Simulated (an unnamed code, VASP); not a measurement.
# GaPt in VASP and in the unnamed code

INCAR

```
ALGO = Normal ; EDIFF = 1E-6
EDIFFG = -0.002 ; ENCUT = 600
GGA = PS ; IBRION = 2
ISIF = 3 ; ISMEAR = 0
LASPH = T ; LCHARG = F
LREAL = F ; LWAVE = F
NELM = 100 ; NSW = 100
PREC = Accurate ; SIGMA = 0.1
```

File KPOINTS:

```
k-points
0
Gamma
  8 8 8
```

POSCAR

```
GaPt
1.0
    4.9218661800      0.0000000000      0.0000000000
    0.0000000000      4.9218661800      0.0000000000
    0.0000000000      0.0000000000      4.9218661800
Ga Pt
4 4
Direct
    0.0929779000      0.0929779000      0.0929779000
    0.4070221000      0.9070221000      0.5929779000
    0.9070221000      0.5929779000      0.4070221000
    0.5929779000      0.4070221000      0.9070221000
    0.3994335800      0.3994335800      0.3994335800
    0.1005664200      0.6005664200      0.8994335800
    0.6005664200      0.8994335800      0.1005664200
    0.8994335800      0.1005664200      0.6005664200
```

Input for the unnamed code:

```yaml
crystal:
  lattice:
    - [4.92186618, 0.0, 0.0]
    - [0.0, 4.92186618, 0.0]
    - [0.0, 0.0, 4.92186618]
  atoms:
    - { symbol: Ga, position: [0.0929779, 0.0929779, 0.0929779] }
    - { symbol: Ga, position: [0.4070221, 0.9070221, 0.5929779] }
    - { symbol: Ga, position: [0.9070221, 0.5929779, 0.4070221] }
    - { symbol: Ga, position: [0.5929779, 0.4070221, 0.9070221] }
    - { symbol: Pt, position: [0.39943358, 0.39943358, 0.39943358] }
    - { symbol: Pt, position: [0.10056642, 0.60056642, 0.89943358] }
    - { symbol: Pt, position: [0.60056642, 0.89943358, 0.10056642] }
    - { symbol: Pt, position: [0.89943358, 0.10056642, 0.60056642] }
basis:
  ecutwfc: 420
kpoints:
  mp_grid: { grid: [8, 8, 8] }
hamiltonian:
  xc: pbesol
scf:
  occupations: { method: gaussian, width: 0.1 }
output:
  forces: true
  stress: true
  eigenvalues: true
relax:
  adjacent_minimum: "off"
  f_tol: 0.002
  max_steps: 80
  cell: { stress_tol: 0.02 }
```

Alike in both runs: task relaxation of cell and atoms; functional PBEsol; k mesh 8 × 8 × 8; occupations gaussian, width 0.1 eV; no spin polarisation.

|  | VASP | unnamed code |
| --- | --- | --- |
| version | VASP 6.6.1 | unnamed code |
| potentials or method | VASP PAW PBE potentials, release 64 (Ga_d, Pt), cutoff 600 eV | scalar-relativistic, plane waves, PAW |
| valence electrons in the cell | 92 | 124 |

```tsv
	VASP	unnamed code	unnamed code less VASP
gap on the k mesh at the Fermi level, each at its own relaxed structure (eV)	none	none	-
relaxed volume (Å³/atom)	14.74	14.73	-0.008
relaxed cell length with the largest relative difference (Å)	4.903	4.903	-0.0009
```

VASP's potentials were made for PBE, not for PBEsol. A gap of «none» marks a metal or a gap that the smearing closes. VASP's potentials hold 92 valence electrons a cell and the unnamed code's 124, so a difference there can come from the potentials and not from the codes.

Neither program's run includes spin-orbit coupling.

Run times:

|  | VASP | unnamed code |
| --- | --- | --- |
| wall time | not given | 169 s |
| run on | 1 core | 2 threads |
| processor | Intel Xeon Platinum 8488C (Sapphire Rapids) | Arm Neoverse V1 |
| launch command | `mpirun -np 1 vasp_std > vasp.out` | `dft run input.yaml --threads 2 --pin off --max-ram 5120MiB --backend cpu --events-out ev --progress --plain --runs-dir out` |

Each time is that of a single run on a host shared with other jobs, which can slow it. The unnamed code's time covers its whole relaxation, of 7 steps. The unnamed code was a development build.
